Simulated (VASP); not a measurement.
# ZnSe: convergence, self-consistent run

ZnSe, Imm2 (no. 44), 2 atoms in the cell. SCAN; PAW potentials Se, Zn (PBE set). VASP 6.6.1. The cell is changed on purpose: last atom moved by 0.08 Å along z, cell strained by -1.0% along z.

Wanted: energy within 2 meV/atom; forces within 0.01 eV/Å.

What the run is for: forces; Accuracy asked: standard.

POSCAR:
```
ZnSe
1.0
    0.0000000000      2.8338000000      2.8054620000
    2.8338000000      0.0000000000      2.8054620000
    2.8338000000      2.8338000000      0.0000000000
Se Zn
1 1
Direct
    0.7500000000      0.7500000000      0.7500000000
    0.0141153200      0.0141153200     -0.0141153200
```

The series start from Plane-wave cutoff (eV): 360; k-point mesh: 7 × 7 × 7; Precision mode (PREC): Accurate; Electronic threshold (eV): 1e-6; Bands in all (NBANDS): 19; Aspherical gradient terms in the spheres (LASPH): yes; Electronic algorithm: ALGO=Normal; Density mixing: defaults; Placing of the Fermi level (EFERMI): EFERMI=MIDGAP. Each series keeps the choices made before it, and each single choice may use up half of a tolerance.

## Plane-wave cutoff (eV)

| Plane-wave cutoff (eV) | Energy less reference (meV/atom) | Forces, largest deviation (eV/Å) | SCF iterations | Time (s) |
|---|---|---|---|---|
| 220 | 90.7 | 0.053 | 18 | 19 |
| 280 | 12.3 | 0.065 | 18 | 20 |
| 320 | 9.9 | 0.064 | 18 | 20 |
| 360 | 9.0 | 0.054 | 19 | 46 |
| 410 | 6.1 | 0.053 | 19 | 46 |
| 480 | 3.7 | 0.052 | 18 | 48 |
| 580 | 1.9 | 0.022 | 18 | 42 |
| 720 (reference) | 0.0 | 0.000 | 15 | 64 |

Chosen: 720; the next looser run is off by more than half of the tolerance, so convergence isn't shown beyond this value.

## k-point mesh

| k-point mesh | Energy less reference (meV/atom) | Forces, largest deviation (eV/Å) | SCF iterations | Time (s) |
|---|---|---|---|---|
| 2 × 2 × 2 | 720.6 | 0.002 | 18 | 15 |
| 3 × 3 × 3 | 132.4 | 0.002 | 17 | 17 |
| 4 × 4 × 4 | 30.4 | 0.002 | 18 | 28 |
| 5 × 5 × 5 | 8.1 | 0.001 | 18 | 38 |
| 6 × 6 × 6 | 2.4 | 0.001 | 18 | 56 |
| 7 × 7 × 7 | 0.8 | 0.000 | 15 | 64 |
| 9 × 9 × 9 | 0.1 | 0.000 | 15 | 128 |
| 11 × 11 × 11 | 0.0 | 0.000 | 15 | 192 |
| 13 × 13 × 13 (reference) | 0.0 | 0.000 | 15 | 322 |

Chosen: 7 × 7 × 7, the loosest value from which every tighter one stays within half of the tolerance.

## Precision mode (PREC)

| Precision mode (PREC) | Energy less reference (meV/atom) | Forces, largest deviation (eV/Å) | SCF iterations | Time (s) |
|---|---|---|---|---|
| SingleN | -6.9 | 0.072 | 18 | 46 |
| Normal | 0.4 | 0.049 | 17 | 46 |
| Accurate (reference) | 0.0 | 0.000 | 15 | 64 |

Chosen: Accurate; the one before it in the list is off by more than half of the tolerance.

## Electronic threshold (eV)

| Electronic threshold (eV) | Energy less reference (meV/atom) | Forces, largest deviation (eV/Å) | SCF iterations | Time (s) |
|---|---|---|---|---|
| 0.001 | 0.5 | 0.002 | 11 | 48 |
| 0.0001 | 0.0 | 0.001 | 14 | 60 |
| 1e-5 | 0.0 | 0.001 | 14 | 61 |
| 1e-6 | 0.0 | 0.001 | 15 | 64 |
| 1e-7 (reference) | 0.0 | 0.000 | 22 | 90 |

Chosen: 0.001.

## Bands in all (NBANDS)

| Bands in all (NBANDS) | Energy less reference (meV/atom) | Forces, largest deviation (eV/Å) | SCF iterations | Time (s) |
|---|---|---|---|---|
| 10 | -0.2 | 0.001 | 11 | 29 |
| 11 | -0.2 | 0.000 | 11 | 31 |
| 13 | -0.1 | 0.000 | 11 | 34 |
| 15 | -0.1 | 0.000 | 11 | 43 |
| 19 | 0.0 | 0.000 | 11 | 48 |
| 29 (reference) | 0.0 | 0.000 | 11 | 72 |

Chosen: 10.

## Aspherical gradient terms in the spheres (LASPH)

| Aspherical gradient terms in the spheres (LASPH) | Energy less reference (meV/atom) | Forces, largest deviation (eV/Å) | SCF iterations | Time (s) |
|---|---|---|---|---|
| no | -0.3 | 0.014 | 11 | 27 |
| yes (reference) | 0.0 | 0.000 | 11 | 29 |

Chosen: yes; the one before it in the list is off by more than half of the tolerance.

## Electronic algorithm

| Electronic algorithm | Energy less reference (meV/atom) | Forces, largest deviation (eV/Å) | SCF iterations | Time (s) |
|---|---|---|---|---|
| ALGO=Normal | 0.0 | 0.000 | 11 | 29 |
| ALGO=Fast | -0.1 | 0.003 | 12 | 36 |
| ALGO=VeryFast | -0.3 | 0.000 | 21 | 62 |
| ALGO=All ISEARCH=1 | -0.2 | 0.002 | 11 | 34 |
| ALGO=All ISEARCH=0 | -0.2 | 0.002 | 11 | 34 |
| ALGO=Damped TIME=0.4 | 0.0 | 0.000 | 22 | 54 |
| ALGO=Damped TIME=0.1 | 0.7 | 0.007 | 36 | 83 |

Chosen: ALGO=Normal; no other choice that stays within half of the tolerance saves 30 % of the time.

All of these runs have EDIFF = 0.001, as chosen above.

## Density mixing

| Density mixing | Energy less reference (meV/atom) | Forces, largest deviation (eV/Å) | SCF iterations | Time (s) |
|---|---|---|---|---|
| defaults | 0.0 | 0.000 | 11 | 29 |
| MAXMIX=-10 | 0.0 | 0.000 | 11 | 29 |
| BMIX=2.0 | -0.8 | 0.000 | 14 | 35 |
| INIMIX=0 | -0.1 | 0.005 | 12 | 31 |
| AMIX=0.4 IMIX=1 | 0.1 | 0.002 | 11 | 28 |
| MIXPRE=2 | -0.1 | 0.001 | 12 | 31 |
| AMIX=0.4 AMIN=0.6 IMIX=2 | -0.7 | 0.002 | 13 | 33 |

Chosen: defaults.

## Placing of the Fermi level (EFERMI)

| Placing of the Fermi level (EFERMI) | Energy less reference (meV/atom) | Forces, largest deviation (eV/Å) | SCF iterations | Time (s) |
|---|---|---|---|---|
| EFERMI=MIDGAP | 0.0 | 0.000 | 11 | 29 |
| EFERMI=LEGACY | 0.0 | 0.000 | 11 | 28 |

Chosen: EFERMI=MIDGAP.

## All choices together

| Input | Energy less reference (meV/atom) | Forces, largest deviation (eV/Å) | Time (s) |
|---|---|---|---|
| the program's defaults (naive) | 37.9 | 0.048 | 1.4 |
| chosen settings | 1.1 | 0.001 | 29 |
| reference settings throughout | 0.0 | 0.000 | 632 |

The chosen settings stay within the tolerance of the reference run, but the reference itself isn't shown to be converged in: Plane-wave cutoff (eV).

Values of the reference run: Forces: 0, 0, 0.4298, 0, 0, -0.4298 eV/Å.

## The input

INCAR:
```
METAGGA = SCAN
ISMEAR = 0
SIGMA = 0.03
LWAVE = F
LCHARG = F
ISIF = 2
PREC = Accurate
LASPH = T
LREAL = F
ALGO = Normal
EDIFF = 0.001
NELM = 120
GGA_COMPAT = F
ENCUT = 720
EFERMI = MIDGAP
LMIXTAU = T
KPAR = 2
NBANDS = 10
```

KPOINTS:
```
Automatic mesh
0
Gamma
  7 7 7
  0 0 0
```

Commands:
```
cat potpaw_PBE.64/Se/POTCAR potpaw_PBE.64/Zn/POTCAR > POTCAR
mpirun -np 2 vasp_std > vasp.out
```

The chosen input took VASP 6.6.1 29 s on 2 cores (Intel Xeon 6975P-C (Granite Rapids)), a shared host.

## An input that fails: damping step far too long

The electronic loop stops at its limit of 85 steps.

Changes against the starting input:
```
- ALGO = Normal
- NELM = 120
+ ALGO = Damped
+ NELM = 85
+ TIME = 2.0
```
